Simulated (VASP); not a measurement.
# CaMg2 (P-62m) in VASP: a series of runs

One crystal, CaMg2, is run at these levels: PBEsol; tasks: single point.

Program: VASP 6.6.1. These are calculated values, not measurements. Logs are shortened: lines on timing, memory, paths and dates and some standing lists are left out, and cuts for length are marked.

## 1. The crystal as given

It takes space group P-62m (No. 189, hexagonal). The conventional cell has a = 5.754 Å, b = 5.754 Å, c = 5.304 Å, α = 90.00°, β = 90.00°, γ = 120.00°. Around Ca (site symmetry -6) lie 9 Mg at 3.32 Å and 3 Ca at 3.32 Å. Mg (site symmetry m2m) is surrounded by 8 Mg at 3.07 to 3.45 Å and 4 Ca at 3.32 Å. Mg (site symmetry -62m) has 6 Mg at 3.19 Å and 6 Ca at 3.32 Å as nearest neighbours.

The cell comes from a database or a generator and needn't be the stable form of this composition.

## 2. Single point, PBEsol

File INCAR:

```
SYSTEM = CaMg2
PREC     = Accurate       ! precision mode
ENCUT    = 520            ! plane-wave cutoff, eV
EDIFF    = 1E-6           ! SCF threshold, eV
ISMEAR   = -1             ! smearing method
SIGMA    = 0.15           ! smearing width, eV
LREAL    = .False.        ! projectors in reciprocal space
LASPH    = .True.         ! aspherical terms in the spheres
NELM     = 100            ! most SCF steps
ALGO     = Normal         ! electronic algorithm
ISIF     = 2              ! what is computed and relaxed
LWAVE    = .False.        ! write WAVECAR
LCHARG   = .False.        ! write CHGCAR
GGA      = PS             ! functional
NBANDS   = 23             ! bands
```

File KPOINTS:

```
regular mesh
0
Gamma
  5 5 4
  0 0 0
```

File POSCAR:

```
CaMg2
1.0
    5.7540678537      0.0000000000      0.0000000000
   -2.8770339268      4.9831686466      0.0000000000
    0.0000000000      0.0000000000      5.3039120415
Ca Mg
2 4
Direct
    0.3333333333      0.6666666667      0.5000000000
    0.6666666667      0.3333333333      0.5000000000
    0.6915410000      0.0000000000      0.0000000000
    0.0000000000      0.6915410000      0.0000000000
    0.3084590000      0.3084590000      0.0000000000
    0.0000000000      0.0000000000      0.5000000000
```

Potentials or basis: VASP PAW PBE potentials, release 64 (Ca_sv, Mg).

The run is started by

```sh
cat potpaw_PBE.64/Ca_sv/POTCAR potpaw_PBE.64/Mg/POTCAR > POTCAR
mpirun -np 1 vasp_std > vasp.out
```

OUTCAR:

```text
SYSTEM = CaMg2
   PREC = Accurate
   ENCUT = 520
   EDIFF = 1E-6
   ISMEAR = -1
   LREAL = .False.
   LASPH = .True.
   NELM = 100
   ISIF = 2
   GGA = PS

 ion  position               nearest neighbor table
   1  0.333  0.667  0.500-   5 3.32   5 3.32   3 3.32   3 3.32   4 3.32   4 3.32   6 3.32   6 3.32
                             6 3.32
   2  0.667  0.333  0.500-   4 3.32   4 3.32   3 3.32   3 3.32   5 3.32   5 3.32   6 3.32   6 3.32
                             6 3.32
   3  0.692  0.000  0.000-   4 3.07   5 3.07   6 3.19   6 3.19   2 3.32   2 3.32   1 3.32   1 3.32
                             4 3.45   5 3.45   5 3.45   4 3.45
   4  0.000  0.692  0.000-   5 3.07   3 3.07   6 3.19   6 3.19   2 3.32   2 3.32   1 3.32   1 3.32
                             3 3.45   5 3.45   5 3.45   3 3.45
   5  0.308  0.308  0.000-   4 3.07   3 3.07   6 3.19   6 3.19   1 3.32   1 3.32   2 3.32   2 3.32
                             3 3.45   4 3.45   4 3.45   3 3.45
   6  0.000  0.000  0.500-   4 3.19   4 3.19   5 3.19   5 3.19   3 3.19   3 3.19   1 3.32   2 3.32
                             2 3.32   1 3.32   2 3.32   1 3.32

  LATTYP: Found a hexagonal cell.
 ALAT       =     5.7540678537
 C/A-ratio  =     0.9217673785

  Lattice vectors:

 A1 = (   5.7540678537,   0.0000000000,   0.0000000000)
 A2 = (  -2.8770339268,   4.9831686466,   0.0000000000)
 A3 = (   0.0000000000,   0.0000000000,   5.3039120415)

Analysis of symmetry for initial positions (statically):
=====================================================================
 Subroutine PRICEL returns:
 Original cell was already a primitive cell.

 Routine SETGRP: Setting up the symmetry group for a
 hexagonal supercell.

 Subroutine GETGRP returns: Found 12 space group operations
 (whereof 12 operations were pure point group operations)
 out of a pool of 24 trial point group operations.

The static configuration has the point symmetry D_3h.

Analysis of symmetry for dynamics (positions and initial velocities):
=====================================================================
 Subroutine PRICEL returns:
 Original cell was already a primitive cell.

 Routine SETGRP: Setting up the symmetry group for a
 hexagonal supercell.

 Subroutine GETGRP returns: Found 12 space group operations
 (whereof 12 operations were pure point group operations)
 out of a pool of 24 trial point group operations.

The dynamic configuration has the point symmetry D_3h.

 Subroutine INISYM returns: Found 12 space group operations
 (whereof 12 operations are pure point group operations),
 and found     1 'primitive' translations

----------------------------------------------------------------------------------------

                                     Primitive cell

  volume of cell :     152.0817

  direct lattice vectors                    reciprocal lattice vectors
     5.754067854  0.000000000  0.000000000     0.173790095  0.100337764  0.000000000
    -2.877033927  4.983168647  0.000000000     0.000000000  0.200675528  0.000000000
     0.000000000  0.000000000  5.303912042     0.000000000  0.000000000  0.188540080

  length of vectors
     5.754067854  5.754067603  5.303912042     0.200675519  0.200675528  0.188540080

  position of ions in fractional coordinates (direct lattice)
     0.333333333  0.666666667  0.500000000
     0.666666667  0.333333333  0.500000000
     0.691541000  0.000000000  0.000000000
     0.000000000  0.691541000  0.000000000
     0.308459000  0.308459000  0.000000000
     0.000000000  0.000000000  0.500000000

  ion indices of the primitive-cell ions
   primitive index   ion index
                 1           1
                 2           2
                 3           3
                 4           4
                 5           5
                 6           6

----------------------------------------------------------------------------------------

 KPOINTS: regular mesh

Automatic generation of k-mesh.
 Grid dimensions read from file:
 generate k-points for:    5    5    4

 Generating k-lattice:

  Cartesian coordinates                     Fractional coordinates (reciprocal lattice)
     0.034758019  0.020067553  0.000000000     0.200000000  0.000000000  0.000000000
     0.000000000  0.040135106  0.000000000     0.000000000  0.200000000  0.000000000
     0.000000000  0.000000000  0.047135020     0.000000000  0.000000000  0.250000000

  Length of vectors
     0.040135104  0.040135106  0.047135020

  Shift w.r.t. Gamma in fractional coordinates (k-lattice)
     0.000000000  0.000000000  0.000000000

 Subroutine IBZKPT returns following result:
 ===========================================

 Found     15 irreducible k-points:

 Following reciprocal coordinates:
            Coordinates               Weight
  0.000000  0.000000  0.000000      1.000000
  0.200000  0.000000  0.000000      6.000000
  0.400000 -0.000000  0.000000      6.000000
  0.200000  0.200000  0.000000      6.000000
  0.400000  0.200000  0.000000      6.000000
  0.000000  0.000000  0.250000      2.000000
  0.200000  0.000000  0.250000     12.000000
  0.400000 -0.000000  0.250000     12.000000
  0.200000  0.200000  0.250000     12.000000
  0.400000  0.200000  0.250000     12.000000
  0.000000  0.000000  0.500000      1.000000
  0.200000  0.000000  0.500000      6.000000
  0.400000 -0.000000  0.500000      6.000000
  0.200000  0.200000  0.500000      6.000000
  0.400000  0.200000  0.500000      6.000000
   k-points           NKPTS =     15   k-points in BZ     NKDIM =     15   number of bands    NBANDS=     23
   number of dos      NEDOS =    301   number of ions     NIONS =      6
   total plane-waves  NPLWV =  92160
   dimension x,y,z NGX =    48 NGY =   48 NGZ =   40
   dimension x,y,z NGXF=    96 NGYF=   96 NGZF=   80
   ions per type =               2   4
   NGX,Y,Z   is equivalent  to a cutoff of  13.87, 13.87, 12.54 a.u.
   NGXF,Y,Z  is equivalent  to a cutoff of  27.74, 27.74, 25.08 a.u.
 SYSTEM =  CaMg2
   PREC   = accura    normal or accurate (medium, high low for compatibility)
   ISTART =      0    job   : 0-new  1-cont  2-samecut
   ICHARG =      2    charge: 1-file 2-atom 10-const
   ISPIN  =      1    spin polarized calculation?
   LNONCOLLINEAR =      F non collinear calculations
   LSORBIT =      F    spin-orbit coupling
   LASPH  =      T    aspherical Exc in radial PAW
   ENCUT  =  520.0 eV  38.22 Ry    6.18 a.u.  10.70 10.70  9.86*2*pi/ulx,y,z
   NELM   =    100;   NELMIN=  2; NELMDL= -5     # of ELM steps
   EDIFF  = 0.1E-05   stopping-criterion for ELM
   LREAL  =      F    real-space projection
   EDIFFG = 0.1E-04   stopping-criterion for IOM
   NSW    =      0    number of steps for IOM
   IBRION =     -1    ionic relax: 0-MD 1-quasi-New 2-CG
   NFREE  =      0    steps in history (QN), initial steepest desc. (CG)
   ISIF   =      2    stress and relaxation
   ISYM   =      2    0-nonsym 1-usesym 2-fastsym
   POTIM  = 0.5000    time-step for ionic-motion
   TEBEG  =    0.0;   TEEND  =   0.0 temperature during run
   PSTRESS=    0.0 pullay stress
   NELECT =      28.0000    total number of electrons
   NUPDOWN=      -1.0000    fix difference up-down
   EMIN   =  10.00;   EMAX   =-10.00  energy-range for DOS
   EFERMI =   0.00;   METHOD = LEGACY
   ISMEAR =    -1;   SIGMA  =   0.15  broadening in eV -4-tet -1-fermi 0-gaus
   EFERMI_NEDOS =   21; number of points for ismear=-14 and -15
   IALGO  =     38    algorithm
   IMIX   =      4    mixing-type and parameters
     AMIX     =   0.40;   BMIX     =  1.00
     AMIX_MAG =   1.60;   BMIX_MAG =  1.00
  volume/ion in A,a.u.               =      25.35       171.05
  Fermi-wavevector in a.u.,A,eV,Ry     =   0.931326  1.759952 11.801268  0.867369
  Thomas-Fermi vector in A             =   2.057808
   LORBIT       =      0    0 simple, 1 ext, 2 COOP (PROOUT), +10 PAW based schemes
   GGA     = PS    functional components
   LHFCALC =     F    Hartree Fock is set to
   AEXX    =    0.0000 exact exchange contribution
   IVDW    =     0    specifies the selected vdW correction
   LEPSILON=     F    determine dielectric tensor
   LRPA    =     F    only Hartree local field effects (RPA)
 non-spin polarized calculation
  energy-cutoff  :      520.00
  volume of cell :      152.08
 maximum number of plane-waves:      4118
 NGX is ok and might be reduce to    48
   NGX = 21   NGY = 21   NGZ = 19

 number of electron      28.0000000 magnetization

 Free energy of the ion-electron system (eV)
  ---------------------------------------------------
  ext. energy  EPLUGINS =         0.00000000
  ---------------------------------------------------
  free energy    TOTEN  =       -11.11225232 eV

  energy without entropy =      -10.83781611  energy(sigma->0) =      -10.97503422

 E-fermi :   2.8309     XC(G=0):  -8.6968

 val. band max:        2.8261509282   @ k =   0.0000   0.0000   0.0000
 cond. band min:       2.8738907792   @ k =   0.0000   0.0000   0.0000
 fundamental gap:      0.0477398510
 Fermi energy:         2.8309297482

 k-point     1 :       0.0000    0.0000    0.0000
  band No.  band energies     occupation
      1     -38.2531      2.00000
      2     -38.1965      2.00000
      3     -19.5016      2.00000
      4     -19.5016      2.00000
      5     -19.3696      2.00000
      6     -19.3014      2.00000
[... 15 lines left out ...]
     22       5.9729      0.00000
     23       5.9729      0.00000

 k-point     2 :       0.2000    0.0000    0.0000
  band No.  band energies     occupation
      1     -38.2484      2.00000
      2     -38.2013      2.00000
      3     -19.5099      2.00000
      4     -19.4856      2.00000
      5     -19.3639      2.00000
      6     -19.3071      2.00000
[... 15 lines left out ...]
     22       5.8583      0.00000
     23       6.0775      0.00000

 k-point     3 :       0.4000   -0.0000    0.0000
  band No.  band energies     occupation
      1     -38.2374      2.00000
      2     -38.2124      2.00000
      3     -19.5223      2.00000
      4     -19.4526      2.00000
      5     -19.3506      2.00000
      6     -19.3204      2.00000
[... 15 lines left out ...]
     22       6.3116      0.00000
     23       6.5224      0.00000

 k-point     4 :       0.2000    0.2000    0.0000
  band No.  band energies     occupation
      1     -38.2401      2.00000
      2     -38.2096      2.00000
      3     -19.5240      2.00000
      4     -19.4527      2.00000
      5     -19.3539      2.00000
      6     -19.3171      2.00000
[... 15 lines left out ...]
     22       6.3104      0.00000
     23       6.4448      0.00000

 k-point     5 :       0.4000    0.2000    0.0000
  band No.  band energies     occupation
      1     -38.2307      2.00000
      2     -38.2191      2.00000
      3     -19.5331      2.00000
      4     -19.4166      2.00000
      5     -19.3451      2.00000
      6     -19.3425      2.00000
[... 200 lines left out ...]
 k-point    13 :       0.4000   -0.0000    0.5000
  band No.  band energies     occupation
      1     -38.2373      2.00000
      2     -38.2123      2.00000
      3     -19.5217      2.00000
      4     -19.4522      2.00000
      5     -19.3546      2.00000
      6     -19.3235      2.00000
[... 15 lines left out ...]
     22       5.9857      0.00000
     23       6.1896      0.00000

 k-point    14 :       0.2000    0.2000    0.5000
  band No.  band energies     occupation
      1     -38.2401      2.00000
      2     -38.2096      2.00000
      3     -19.5235      2.00000
      4     -19.4523      2.00000
      5     -19.3581      2.00000
      6     -19.3201      2.00000
[... 15 lines left out ...]
     22       5.8138      0.00000
     23       5.9501      0.00000

 k-point    15 :       0.4000    0.2000    0.5000
  band No.  band energies     occupation
      1     -38.2307      2.00000
      2     -38.2190      2.00000
      3     -19.5325      2.00000
      4     -19.4162      2.00000
      5     -19.3463      2.00000
      6     -19.3448      2.00000
[... 15 lines left out ...]
     22       5.4823      0.00000
     23       6.5451      0.00000

------------------------ aborting loop because EDIFF is reached ----------------------------------------

  FORCE on cell =-STRESS in cart. coord.  units (eV):
  Direction    XX          YY          ZZ          XY          YZ          ZX
  --------------------------------------------------------------------------------------
  -------------------------------------------------------------------------------------
  Total        3.3533070      3.3533066      2.4493566      0.0000000     -0.0000000      0.0000000
  in kB       35.3270216     35.3270175     25.8039218      0.0000000     -0.0000000      0.0000000
  external PRESSURE =      32.1526536 kB  Pullay stress =       0.0000000 kB

 VOLUME and BASIS-vectors are now :
 -----------------------------------------------------------------------------
  energy-cutoff  :      520.00
  volume of cell :      152.08
      direct lattice vectors                 reciprocal lattice vectors
     5.754067854  0.000000000  0.000000000     0.173790095  0.100337764  0.000000000
    -2.877033927  4.983168647  0.000000000     0.000000000  0.200675528  0.000000000
     0.000000000  0.000000000  5.303912042     0.000000000  0.000000000  0.188540080

 POSITION                                       TOTAL-FORCE (eV/Angst)
 -----------------------------------------------------------------------------------
     -0.00000      3.32211      2.65196         0.000000     -0.000000      0.000000
      2.87703      1.66106      2.65196         0.000000     -0.000000      0.000000
      3.97917      0.00000      0.00000        -0.091573     -0.000000      0.000000
     -1.98959      3.44607      0.00000         0.045786     -0.079304      0.000000
      0.88745      1.53710      0.00000         0.045786      0.079304     -0.000000
      0.00000      0.00000      2.65196         0.000000     -0.000000      0.000000
 -----------------------------------------------------------------------------------
    total drift:                                0.000000      0.000000     -0.000000

  FREE ENERGIE OF THE ION-ELECTRON SYSTEM (eV)
  ---------------------------------------------------
  free  energy   TOTEN  =       -11.1122523246 eV

  energy  without entropy=      -10.8378161145  energy(sigma->0) =      -10.97503422
```

Run time: 61 s. Hardware: 1 thread of Intel Xeon 6975P-C (Granite Rapids), shared host; peak memory 0.29 GiB.

What came out:

```yaml
Free_energy: -11.1123 eV
Pressure: 3.2 GPa
Largest_force: 0.092 eV/Å
Band_gap_on_the_k_mesh: none (metal or under the smearing width)
```

Forces on the atoms (eV/Å):
```
Ca   0.000  0.000  0.000
Ca   0.000  0.000  0.000
Mg  -0.092  0.000  0.000
Mg   0.046 -0.079  0.000
Mg   0.046  0.079  0.000
Mg   0.000  0.000  0.000
```

Caveat: the PAW data sets were made with another functional, which shifts forces and pressure a little.

[end of part 1 of 2]
